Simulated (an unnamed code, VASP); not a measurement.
# AlCo in two plane-wave programs

Aim: how closely do two programs agree when they are given the same cell, functional and k mesh?

Method: plane waves, with VASP 6.6.1 beside it; relaxation of cell and atoms at r2SCAN, in the unnamed code.

**1. The starting structure**

Symmetry: Pm-3m, No. 221, cubic system. The conventional cell has a = 2.819 Å, b = 2.819 Å, c = 2.819 Å, α = 90.00°, β = 90.00°, γ = 90.00°. Nearest to Al lie 8 Co at 2.44 Å. Co has 8 Al at 2.44 Å nearest. Farther neighbours are not listed.

**2. VASP: relaxation of cell and atoms, r2SCAN**

The relaxed volume is the usual yardstick between codes: its relative difference is about their pressure difference at one cell divided by the bulk modulus.

Lines of VASP's logs that name or quote its potential files are left out.

Contents of INCAR:

```
SYSTEM = AlCo
PREC = Accurate
ENCUT = 520
EDIFF = 1E-06
NELM = 100
ISMEAR = -1
SIGMA = 0.05
LREAL = .FALSE.
ALGO = Normal
METAGGA = R2SCAN
LASPH = .TRUE.
NBANDS = 13
ISPIN = 2
MAGMOM = -0 0
LMAXMIX = 4
LORBIT = 11
LWAVE = .FALSE.
LCHARG = .FALSE.
KPAR = 4
IBRION = 2
NSW = 60
ISIF = 3
EDIFFG = -0.01
```

Contents of POSCAR:

```
AlCo
1.0
    2.8194032100      0.0000000000      0.0000000000
    0.0000000000      2.8194032100      0.0000000000
    0.0000000000      0.0000000000      2.8194032100
Al Co
1 1
Direct
    0.0000000000      0.0000000000      0.0000000000
    0.5000000000      0.5000000000      0.5000000000
```

Contents of KPOINTS:

```
Automatic mesh
0
Gamma
8 8 8
0 0 0
```

The projector-augmented-wave data sets are Al and Co (PBE family, release 64).

Started as:

```sh
> mpirun -np 4 vasp_std
```

Numbers of over 12 decimals in the logs are rounded to 6 here.

What it wrote:

```text
[banner, memory and clock lines left out]
running    4 mpi-ranks, on    1 nodes
 distrk:  each k-point on    1 cores,    4 groups
 distr:  one band on    1 cores,    1 groups

 POSCAR found type information on POSCAR AlCo
 POSCAR found :  2 types and       2 ions
|                                                                             |
|               ----> ADVICE to this user running VASP <----                  |
|                                                                             |
|     You enforced a specific xc type in the INCAR file but a different       |
|     [... a line on the potential file left out ...]
|     I HOPE YOU KNOW WHAT YOU ARE DOING!                                     |
|                                                                             |

 LDA part: xc-table for (None), standard interpolation
 POSCAR, INCAR and KPOINTS ok, starting setup
 FFT: planning ... GRIDC
 FFT: planning ... GRID_SOFT
 FFT: planning ... GRID
 WAVECAR not read
 entering main loop
       N       E                     dE             d eps       ncg     rms          rms(c)
DAV:   1     0.281725054322E+02    0.28173E+02   -0.54272E+03  1820   0.101E+03
DAV:   2    -0.225589648503E+02   -0.50731E+02   -0.46326E+02  1900   0.180E+02
DAV:   3    -0.242882600141E+02   -0.17293E+01   -0.17192E+01  2231   0.391E+01
DAV:   4    -0.243140941029E+02   -0.25834E-01   -0.25827E-01  2151   0.427E+00
DAV:   5    -0.243150728257E+02   -0.97872E-03   -0.97870E-03  2307   0.878E-01    0.141E+01
DAV:   6    -0.255788492878E+02   -0.12638E+01   -0.60916E+01  2035   0.108E+02    0.177E+01
DAV:   7    -0.210561313433E+02    0.45227E+01   -0.26171E+01  2095   0.616E+01    0.205E+00
DAV:   8    -0.210886477880E+02   -0.32516E-01   -0.26477E-01  2179   0.517E+00    0.182E+00
DAV:   9    -0.210778279634E+02    0.10820E-01   -0.75391E-02  2204   0.401E+00    0.403E-01
DAV:  10    -0.210776268207E+02    0.20114E-03   -0.19314E-03  2462   0.463E-01    0.172E-01
DAV:  11    -0.210775457032E+02    0.81117E-04   -0.33303E-04  2370   0.233E-01    0.577E-02
DAV:  12    -0.210775476048E+02   -0.19016E-05   -0.29207E-05  2658   0.584E-02    0.138E-02
DAV:  13    -0.210775460068E+02    0.15980E-05   -0.10224E-06  1135   0.145E-02    0.728E-03
DAV:  14    -0.210775456127E+02    0.39408E-06   -0.59514E-07  1065   0.906E-03
   1 F= -.21077546E+02 E0= -.21074081E+02  d E =-.210775E+02  mag=    -0.0006
 curvature:   0.00 expect dE= 0.000E+00 dE for cont linesearch  0.000E+00
 trial: gam= 0.00000 g(F)=  0.000E+00 g(S)=  0.344E-03 ort = 0.000E+00 (trialstep = 0.100E+01)
 search vector abs. value=  0.344E-03
 bond charge predicted
       N       E                     dE             d eps       ncg     rms          rms(c)
DAV:   1    -0.210824770749E+02   -0.49311E-02   -0.56218E-02  1980   0.361E+00    0.626E-01
DAV:   2    -0.210891757957E+02   -0.66987E-02   -0.15494E-01  2120   0.510E+00    0.837E-01
DAV:   3    -0.210776083025E+02    0.11567E-01   -0.60903E-02  2080   0.325E+00    0.797E-02
DAV:   4    -0.210775984756E+02    0.98270E-05   -0.24851E-04  2015   0.132E-01    0.419E-02
DAV:   5    -0.210775813621E+02    0.17113E-04   -0.12092E-04  2404   0.127E-01    0.687E-03
DAV:   6    -0.210775830260E+02   -0.16639E-05   -0.34581E-06  1581   0.221E-02    0.421E-03
DAV:   7    -0.210775838733E+02   -0.84726E-06   -0.14745E-06   960   0.991E-03
   2 F= -.21077584E+02 E0= -.21074085E+02  d E =-.382606E-04  mag=    -0.0025
 trial-energy change:   -0.000038  1 .order    0.000010   -0.000344    0.000363
 step:   0.5851(harm=  0.4862)  dis= 0.00000  next Energy=   -21.077656 (dE=-0.110E-03)
 bond charge predicted
       N       E                     dE             d eps       ncg     rms          rms(c)
DAV:   1    -0.210785094807E+02   -0.92645E-03   -0.96157E-03  1970   0.149E+00    0.261E-01
DAV:   2    -0.210796643495E+02   -0.11549E-02   -0.26592E-02  2120   0.213E+00    0.352E-01
DAV:   3    -0.210776634141E+02    0.20009E-02   -0.10800E-02  2095   0.136E+00    0.337E-02
DAV:   4    -0.210776595550E+02    0.38591E-05   -0.50393E-05  1980   0.581E-02    0.175E-02
DAV:   5    -0.210776571764E+02    0.23786E-05   -0.24610E-05  1912   0.513E-02    0.752E-03
DAV:   6    -0.210776570695E+02    0.10686E-06   -0.37807E-07  1005   0.610E-03
   3 F= -.21077657E+02 E0= -.21074172E+02  d E =-.111457E-03  mag=    -0.0063
 curvature:  -0.23 expect dE=-0.978E-06 dE for cont linesearch -0.978E-06
 trial: gam=-0.09808 g(F)=  0.972E-64 g(S)=  0.418E-05 ort = 0.379E-04 (trialstep = 0.917E+00)
 search vector abs. value=  0.508E-07
 reached required accuracy - stopping structural energy minimisation
```

Hardware: 4 MPI ranks of Intel Xeon Platinum 8488C (Sapphire Rapids), shared host.

From OUTCAR (step 2):

```text
ion  position               nearest neighbor table
   1  0.000  0.000  0.000-   2 2.44   2 2.44   2 2.44   2 2.44   2 2.44   2 2.44   2 2.44   2 2.44

  LATTYP: Found a simple cubic cell.
 ALAT       =     2.8194032100

 Subroutine GETGRP returns: Found 48 space group operations
 (whereof 48 operations were pure point group operations)

The static configuration has the point symmetry O_h .

 Found     35 irreducible k-points:

   k-points           NKPTS =     35   k-points in BZ     NKDIM =     35   number of bands    NBANDS=     13

   dimension x,y,z NGX =    24 NGY =   24 NGZ =   24
   dimension x,y,z NGXF=    48 NGYF=   48 NGZF=   48

   ENCUT  =  520.0 eV  38.22 Ry    6.18 a.u.   5.24  5.24  5.24*2*pi/ulx,y,z

   NELECT =      12.0000    total number of electrons

 k-points in reciprocal lattice and weights: Automatic mesh
   0.00000000  0.00000000  0.00000000       0.002
   0.12500000  0.00000000  0.00000000       0.012
   0.25000000  0.00000000  0.00000000       0.012
   0.37500000  0.00000000  0.00000000       0.012
   0.50000000  0.00000000  0.00000000       0.006
   0.12500000  0.12500000  0.00000000       0.023
   0.25000000  0.12500000  0.00000000       0.047
   0.37500000  0.12500000  0.00000000       0.047
   0.50000000  0.12500000  0.00000000       0.023
[...]
0.50000000  0.50000000  0.37500000       0.012
   0.50000000  0.50000000  0.50000000       0.002

 average (electrostatic) potential at core
       1 -71.7184       2 -82.3182

 E-fermi :  10.8988

 spin component 1
 k-point     1 :       0.0000    0.0000    0.0000
  band No.  band energies     occupation
    ...
      2       7.7035      1.00000
      3       7.7035      1.00000
      4       9.7777      1.00000
      5       9.7777      1.00000
      6       9.7777      1.00000
      7      17.3750      0.00000
      8      17.3750      0.00000
      9      17.3750      0.00000
     10      20.0212      0.00000
     11      20.0212      0.00000
    ...

 k-point     2 :       0.1250    0.0000    0.0000
  band No.  band energies     occupation
    ...
      2       7.6471      1.00000
      3       7.7950      1.00000
      4       9.6201      1.00000
      5       9.6201      1.00000
      6       9.7948      1.00000
      7      15.1059      0.00000
      8      17.8025      0.00000
      9      17.8025      0.00000
     10      19.9807      0.00000
     11      22.1197      0.00000
    ...

 k-point     3 :       0.2500    0.0000    0.0000
  band No.  band energies     occupation
    ...
      2       7.1801      1.00000
      3       8.0257      1.00000
      4       9.2767      1.00000
      5       9.2767      1.00000
      6       9.8362      1.00000
      7      12.5914      0.00000
      8      18.9618      0.00000
      9      18.9618      0.00000
     10      19.8674      0.00000
     11      24.2783      0.00000
    ...

 k-point     4 :       0.3750    0.0000    0.0000
  band No.  band energies     occupation
    ...
      2       5.7151      1.00000
      3       8.2723      1.00000
      4       8.9731      1.00000
      5       8.9731      1.00000
      6       9.8780      1.00000
      7      11.3989      0.00005
      8      19.7263      0.00000
      9      20.6283      0.00000
     10      20.6283      0.00000
     11      25.4696      0.00000
    ...

 k-point     5 :       0.5000    0.0000    0.0000
  band No.  band energies     occupation
    ...
      2       3.6780      1.00000
      3       8.3798      1.00000
      4       8.8564      1.00000
      5       8.8564      1.00000
      6       9.8955      1.00000
      7      11.1662      0.00473
      8      19.6577      0.00000
      9      22.1758      0.00000
     10      22.1758      0.00000
     11      23.5460      0.00000
    ...

 k-point     6 :       0.1250    0.1250    0.0000
  band No.  band energies     occupation
    ...
      2       7.7046      1.00000
      3       7.7947      1.00000
      4       9.4419      1.00000
      5       9.6077      1.00000
      6       9.6736      1.00000
      7      15.0418      0.00000
      8      15.9030      0.00000
      9      18.2225      0.00000
     10      21.0424      0.00000
     11      23.3886      0.00000
    ...

  Total        0.0075964      0.0075964      0.0075964     -0.0000000      0.0000000     -0.0000000
  in kB        0.5414765      0.5414765      0.5414765     -0.0000000      0.0000000     -0.0000000
  external PRESSURE =       0.5414765 kB  Pullay stress =       0.0000000 kB

  energy-cutoff  :      520.00
  volume of cell :       22.48
      direct lattice vectors                 reciprocal lattice vectors
     2.822145526 -0.000000000 -0.000000000     0.354340338  0.000000000  0.000000000
    -0.000000000  2.822145526 -0.000000000     0.000000000  0.354340338  0.000000000
    -0.000000000 -0.000000000  2.822145526     0.000000000  0.000000000  0.354340338

 POSITION                                       TOTAL-FORCE (eV/Angst)
 -----------------------------------------------------------------------------------
      0.00000      0.00000      0.00000         0.000000     -0.000000      0.000000
      1.41107      1.41107      1.41107        -0.000000      0.000000      0.000000
 -----------------------------------------------------------------------------------
    total drift:                                0.000000     -0.000000     -0.000000

  FREE ENERGIE OF THE ION-ELECTRON SYSTEM (eV)
  ---------------------------------------------------
  free  energy   TOTEN  =       -21.0776570695 eV

  energy  without entropy=      -21.0706862758  energy(sigma->0) =      -21.07417167

 reached required accuracy - stopping structural energy minimisation

 total charge
# of ion       s       p       d       tot
------------------------------------------
    1        0.395   0.454   0.000   0.849
    2        0.465   0.575   7.508   8.548
--------------------------------------------------
tot          0.861   1.029   7.508   9.397

 magnetization (x)
# of ion       s       p       d       tot
------------------------------------------
    1        0.000   0.000   0.000   0.000
    2        0.000   0.000  -0.008  -0.007
--------------------------------------------------
tot          0.000   0.001  -0.008  -0.007

[... 6 further parts left out ...]
```

CONTCAR:

```
AlCo
   1.00000000000000
     2.8221455264406567   -0.0000000000000000   -0.0000000000000000
    -0.0000000000000000    2.8221455264406567   -0.0000000000000000
    -0.0000000000000000   -0.0000000000000000    2.8221455264406567
  Al              Co
     1     1
Direct
     0.0000000000000000    0.0000000000000000    0.0000000000000000
     0.5000000000000000    0.5000000000000000    0.5000000000000000
```

This run allows spin, but its moments start at zero, where symmetry between the spins tends to hold them, although Co can carry a moment.

(Continued in part 2 of 2.)

[Lines on the potential files, build, host, timing and source positions are cut from VASP's logs without a mark.]

[Logs are printed without paths, hosts, clocks, repeated set-up lines and the standing remarks that a program may print on its own settings, such as how far it seeks lower states.]

[Hosts, paths, dates, database ids (printed as entryN), source tags and the programs' standing remarks are cut or masked in the printed files.]
